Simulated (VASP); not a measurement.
# TlBi2 (P6/mmm) in VASP: relaxation of shape and atoms at fixed volume with PBEsol

Aim: the relaxation of shape and atoms at fixed volume of TlBi2 with PBEsol.

Everything below comes from runs of VASP 6.6.1. Logs are shortened: lines on timing, memory, paths and dates and some standing lists are left out, and cuts for length are marked.

## Step 1: The cell of the first run

The structure is hexagonal, space group P6/mmm (No. 191). Conventional cell: a = 5.397 Å, b = 5.397 Å, c = 3.198 Å, α = 90.00°, β = 90.00°, γ = 120.00°. Tl (site symmetry 6/mmm) has 2 Tl at 3.20 Å and 12 Bi at 3.50 Å within 4.2 Å. Bi (site symmetry -6m2) has 5 Bi at 3.12 to 3.20 Å and 6 Tl at 3.50 Å within 4.1 Å.

## Step 2: Relaxation of shape and atoms at fixed volume, PBEsol (volume scaled by 0.88)

INCAR

```
SYSTEM = TlBi2
ALGO     = Fast           ! electronic algorithm
EDIFF    = 1E-7           ! SCF threshold, eV
EDIFFG   = -0.01          ! ionic threshold
ENCUT    = 600            ! plane-wave cutoff, eV
GGA      = PS             ! functional
IBRION   = 2              ! ionic algorithm
ISIF     = 4              ! what is computed and relaxed
ISMEAR   = 0              ! smearing method
LASPH    = .True.         ! aspherical terms in the spheres
LCHARG   = .False.        ! write CHGCAR
LREAL    = .False.        ! projectors in reciprocal space
LWAVE    = .False.        ! write WAVECAR
NELM     = 100            ! most SCF steps
NSW      = 50             ! ionic steps
PREC     = Accurate       ! precision mode
SIGMA    = 0.1            ! smearing width, eV
```

KPOINTS

```
k-points
0
Gamma
  12 12 12
  0 0 0
```

POSCAR

```
TlBi2
1.0
    5.3966519547      0.0000000000      0.0000000000
   -2.6983259774      4.6736376882      0.0000000000
    0.0000000000      0.0000000000      3.1983798746
Tl Bi
1 2
Direct
    0.0000000000      0.0000000000      0.0000000000
    0.6666666667      0.3333333333      0.5000000000
    0.3333333333      0.6666666667      0.5000000000
```

Potentials or basis: VASP PAW PBE potentials, release 64 (Tl_d, Bi_d).

Run with:

```
$ cat potpaw_PBE.64/Tl_d/POTCAR potpaw_PBE.64/Bi_d/POTCAR > POTCAR
$ mpirun -np 1 vasp_std > vasp.out
```

OUTCAR:

```text
SYSTEM = TlBi2
   EDIFF = 1E-7
   EDIFFG = -0.01
   ENCUT = 600
   GGA = PS
   IBRION = 2
   ISIF = 4
   ISMEAR = 0
   LASPH = .True.
   LREAL = .False.
   NELM = 100
   NSW = 50
   PREC = Accurate

 ion  position               nearest neighbor table
   1  0.000  0.000  0.000-   2 3.50   3 3.50   2 3.50   3 3.50   2 3.50   2 3.50   3 3.50   3 3.50
                             2 3.50   2 3.50   3 3.50   3 3.50
   2  0.667  0.333  0.500-   3 3.12   3 3.12   3 3.12   1 3.50   1 3.50   1 3.50   1 3.50   1 3.50
                             1 3.50
   3  0.333  0.667  0.500-   2 3.12   2 3.12   2 3.12   1 3.50   1 3.50   1 3.50   1 3.50   1 3.50
                             1 3.50

  LATTYP: Found a hexagonal cell.
 ALAT       =     5.3966519547
 C/A-ratio  =     0.5926600236

  Lattice vectors:

 A1 = (   5.3966519547,   0.0000000000,   0.0000000000)
 A2 = (  -2.6983259774,   4.6736376882,   0.0000000000)
 A3 = (   0.0000000000,   0.0000000000,   3.1983798746)

Analysis of symmetry for initial positions (statically):
=====================================================================
 Subroutine PRICEL returns:
 Original cell was already a primitive cell.

 Routine SETGRP: Setting up the symmetry group for a
 hexagonal supercell.

 Subroutine GETGRP returns: Found 24 space group operations
 (whereof 24 operations were pure point group operations)
 out of a pool of 24 trial point group operations.

The static configuration has the point symmetry D_6h.

Analysis of symmetry for dynamics (positions and initial velocities):
=====================================================================
 Subroutine PRICEL returns:
 Original cell was already a primitive cell.

 Routine SETGRP: Setting up the symmetry group for a
 hexagonal supercell.

 Subroutine GETGRP returns: Found 24 space group operations
 (whereof 24 operations were pure point group operations)
 out of a pool of 24 trial point group operations.

The dynamic configuration has the point symmetry D_6h.

 Subroutine INISYM returns: Found 24 space group operations
 (whereof 24 operations are pure point group operations),
 and found     1 'primitive' translations

----------------------------------------------------------------------------------------

                                     Primitive cell

  volume of cell :      80.6695

  direct lattice vectors                    reciprocal lattice vectors
     5.396651955  0.000000000  0.000000000     0.185300073  0.106983047  0.000000000
    -2.698325977  4.673637688  0.000000000     0.000000000  0.213966094  0.000000000
     0.000000000  0.000000000  3.198379875     0.000000000  0.000000000  0.312658296

  length of vectors
     5.396651955  5.396651955  3.198379875     0.213966094  0.213966094  0.312658296

  position of ions in fractional coordinates (direct lattice)
     0.000000000  0.000000000  0.000000000
     0.666666667  0.333333333  0.500000000
     0.333333333  0.666666667  0.500000000

  ion indices of the primitive-cell ions
   primitive index   ion index
                 1           1
                 2           2
                 3           3

----------------------------------------------------------------------------------------

 KPOINTS: k-points

Automatic generation of k-mesh.
 Grid dimensions read from file:
 generate k-points for:   12   12   12

 Generating k-lattice:

[... 60 lines left out ...]
   NELM   =    100;   NELMIN=  2; NELMDL= -5     # of ELM steps
   EDIFF  = 0.1E-06   stopping-criterion for ELM
   LREAL  =      F    real-space projection
   EDIFFG = -.1E-01   stopping-criterion for IOM
   NSW    =     50    number of steps for IOM
   IBRION =      2    ionic relax: 0-MD 1-quasi-New 2-CG
   NFREE  =      1    steps in history (QN), initial steepest desc. (CG)
   ISIF   =      4    stress and relaxation
   ISYM   =      2    0-nonsym 1-usesym 2-fastsym
   POTIM  = 0.5000    time-step for ionic-motion
   TEBEG  =    0.0;   TEEND  =   0.0 temperature during run
   PSTRESS=    0.0 pullay stress
   NELECT =      43.0000    total number of electrons
   NUPDOWN=      -1.0000    fix difference up-down
   EMIN   =  10.00;   EMAX   =-10.00  energy-range for DOS
   EFERMI =   0.00;   METHOD = LEGACY
   ISMEAR =     0;   SIGMA  =   0.10  broadening in eV -4-tet -1-fermi 0-gaus
   EFERMI_NEDOS =   21; number of points for ismear=-14 and -15
   IALGO  =     68    algorithm
   IMIX   =      4    mixing-type and parameters
     AMIX     =   0.40;   BMIX     =  1.00
     AMIX_MAG =   1.60;   BMIX_MAG =  1.00
  volume/ion in A,a.u.               =      26.89       181.46
  Fermi-wavevector in a.u.,A,eV,Ry     =   1.327378  2.508380 23.972531  1.761931
  Thomas-Fermi vector in A             =   2.456694
   LORBIT       =      0    0 simple, 1 ext, 2 COOP (PROOUT), +10 PAW based schemes
   GGA     = PS    functional components
   LHFCALC =     F    Hartree Fock is set to
   AEXX    =    0.0000 exact exchange contribution
   IVDW    =     0    specifies the selected vdW correction
   LEPSILON=     F    determine dielectric tensor
   LRPA    =     F    only Hartree local field effects (RPA)
 conjugate gradient relaxation of ions
 non-spin polarized calculation
 RMM-DIIS sequential band-by-band and
 Gauss-broadening in eV      SIGMA  =   0.10
  energy-cutoff  :      600.00
  volume of cell :       80.67
 maximum number of plane-waves:      2725
 NGX is ok and might be reduce to    48
   NGX = 21   NGY = 21   NGZ = 13

--------------------------------------- Ionic step        1  -------------------------------------------

 number of electron      43.0000008 magnetization

 Free energy of the ion-electron system (eV)
  ---------------------------------------------------
  ext. energy  EPLUGINS =         0.00000000
  ---------------------------------------------------
  free energy    TOTEN  =       -11.06320106 eV

  energy without entropy =      -11.05543378  energy(sigma->0) =      -11.05931742

------------------------ aborting loop because EDIFF is reached ----------------------------------------

  FORCE on cell =-STRESS in cart. coord.  units (eV):
  Direction    XX          YY          ZZ          XY          YZ          ZX
  --------------------------------------------------------------------------------------
  -------------------------------------------------------------------------------------
  Total        4.2476357      4.2476357      4.1796253     -0.0000000      0.0000000      0.0000000
  in kB       84.3622868     84.3622868     83.0115333     -0.0000000      0.0000000      0.0000000
  external PRESSURE =      83.9120356 kB  Pullay stress =       0.0000000 kB

 VOLUME and BASIS-vectors are now :
 -----------------------------------------------------------------------------
  energy-cutoff  :      600.00
  volume of cell :       80.67
      direct lattice vectors                 reciprocal lattice vectors
     5.396651955  0.000000000  0.000000000     0.185300073  0.106983047  0.000000000
    -2.698325977  4.673637688  0.000000000     0.000000000  0.213966094  0.000000000
     0.000000000  0.000000000  3.198379875     0.000000000  0.000000000  0.312658296

 POSITION                                       TOTAL-FORCE (eV/Angst)
 -----------------------------------------------------------------------------------
      0.00000      0.00000      0.00000        -0.000000      0.000000      0.000000
      2.69833      1.55788      1.59919         0.000000      0.000000      0.000000
     -0.00000      3.11576      1.59919        -0.000000     -0.000000      0.000000
 -----------------------------------------------------------------------------------
    total drift:                               -0.000000      0.000000     -0.000000

  FREE ENERGIE OF THE ION-ELECTRON SYSTEM (eV)
  ---------------------------------------------------
  free  energy   TOTEN  =       -11.0632010614 eV

  energy  without entropy=      -11.0554337831  energy(sigma->0) =      -11.05931742

--------------------------------------- Ionic step        2  -------------------------------------------

 number of electron      43.0000009 magnetization

 Free energy of the ion-electron system (eV)
  ---------------------------------------------------
  ext. energy  EPLUGINS =         0.00000000
  ---------------------------------------------------
  free energy    TOTEN  =       -11.06322532 eV

  energy without entropy =      -11.05548093  energy(sigma->0) =      -11.05935312

 E-fermi :   8.9205     XC(G=0): -10.9814

 val. band max:        8.9047745952   @ k =   0.5000  -0.0000   0.1667
 cond. band min:       8.9378614803   @ k =   0.2500   0.0833   0.4167
 fundamental gap:      0.0330868851
 Fermi energy:         8.9205046456

 k-point     1 :       0.0000    0.0000    0.0000
  band No.  band energies     occupation
      1     -14.3291      2.00000
      2     -14.1675      2.00000
      3     -14.1576      2.00000
      4     -14.1576      2.00000
      5     -14.0431      2.00000
      6     -14.0431      2.00000
[... 661 lines left out ...]
     24      12.1168      0.00000
     25      13.3183      0.00000

 [... further k-points ...]

------------------------ aborting loop because EDIFF is reached ----------------------------------------

  FORCE on cell =-STRESS in cart. coord.  units (eV):
  Direction    XX          YY          ZZ          XY          YZ          ZX
  --------------------------------------------------------------------------------------
  -------------------------------------------------------------------------------------
  Total        4.2219997      4.2219997      4.2252863     -0.0000000      0.0000000      0.0000000
  in kB       83.8531322     83.8531322     83.9184068     -0.0000000      0.0000000      0.0000000
  external PRESSURE =      83.8748904 kB  Pullay stress =       0.0000000 kB

 VOLUME and BASIS-vectors are now :
 -----------------------------------------------------------------------------
  energy-cutoff  :      600.00
  volume of cell :       80.67
      direct lattice vectors                 reciprocal lattice vectors
     5.398620052 -0.000000000  0.000000000     0.185232521  0.106944046  0.000000000
    -2.699310026  4.675342110 -0.000000000     0.000000000  0.213888091  0.000000000
    -0.000000000  0.000000000  3.196048325    -0.000000000 -0.000000000  0.312886383

 POSITION                                       TOTAL-FORCE (eV/Angst)
 -----------------------------------------------------------------------------------
      5.39862     -0.00000      0.00000        -0.000000      0.000000      0.000000
      2.69931      1.55845      1.59802         0.000000     -0.000000      0.000000
     -0.00000      3.11689      1.59802        -0.000000      0.000000     -0.000000
 -----------------------------------------------------------------------------------
    total drift:                               -0.000000      0.000000      0.000000

  FREE ENERGIE OF THE ION-ELECTRON SYSTEM (eV)
  ---------------------------------------------------
  free  energy   TOTEN  =       -11.0632253232 eV

  energy  without entropy=      -11.0554809253  energy(sigma->0) =      -11.05935312

 reached required accuracy - stopping structural energy minimisation
```

Wall time 15 min (1 thread of Intel Xeon 8259CL, shared host); peak memory 0.48 GiB.

Results:

| Item | Value |
| --- | --- |
| Free energy | -11.0632 eV |
| Energy gained by relaxing | 0.0 meV/atom |
| Ionic steps | 2 |
| Pressure after relaxing | 8.4 GPa |

Final structure:
```cif
data_structure
_symmetry_space_group_name_H-M 'P 1'
_symmetry_Int_Tables_number 1
_cell_length_a 5.3986
_cell_length_b 5.3986
_cell_length_c 3.1960
_cell_angle_alpha 90.000
_cell_angle_beta 90.000
_cell_angle_gamma 120.000
_cell_volume 80.67
loop_
_atom_site_label
_atom_site_type_symbol
_atom_site_fract_x
_atom_site_fract_y
_atom_site_fract_z
_atom_site_occupancy
Tl1 Tl 0.00000 0.00000 0.00000 1
Bi1 Bi 0.66667 0.33333 0.50000 1
Bi2 Bi 0.33333 0.66667 0.50000 1
```

Caveat: the PAW data sets were made with another functional, which shifts forces and pressure a little; spin-orbit coupling is left out, which moves the levels of the heavy elements.
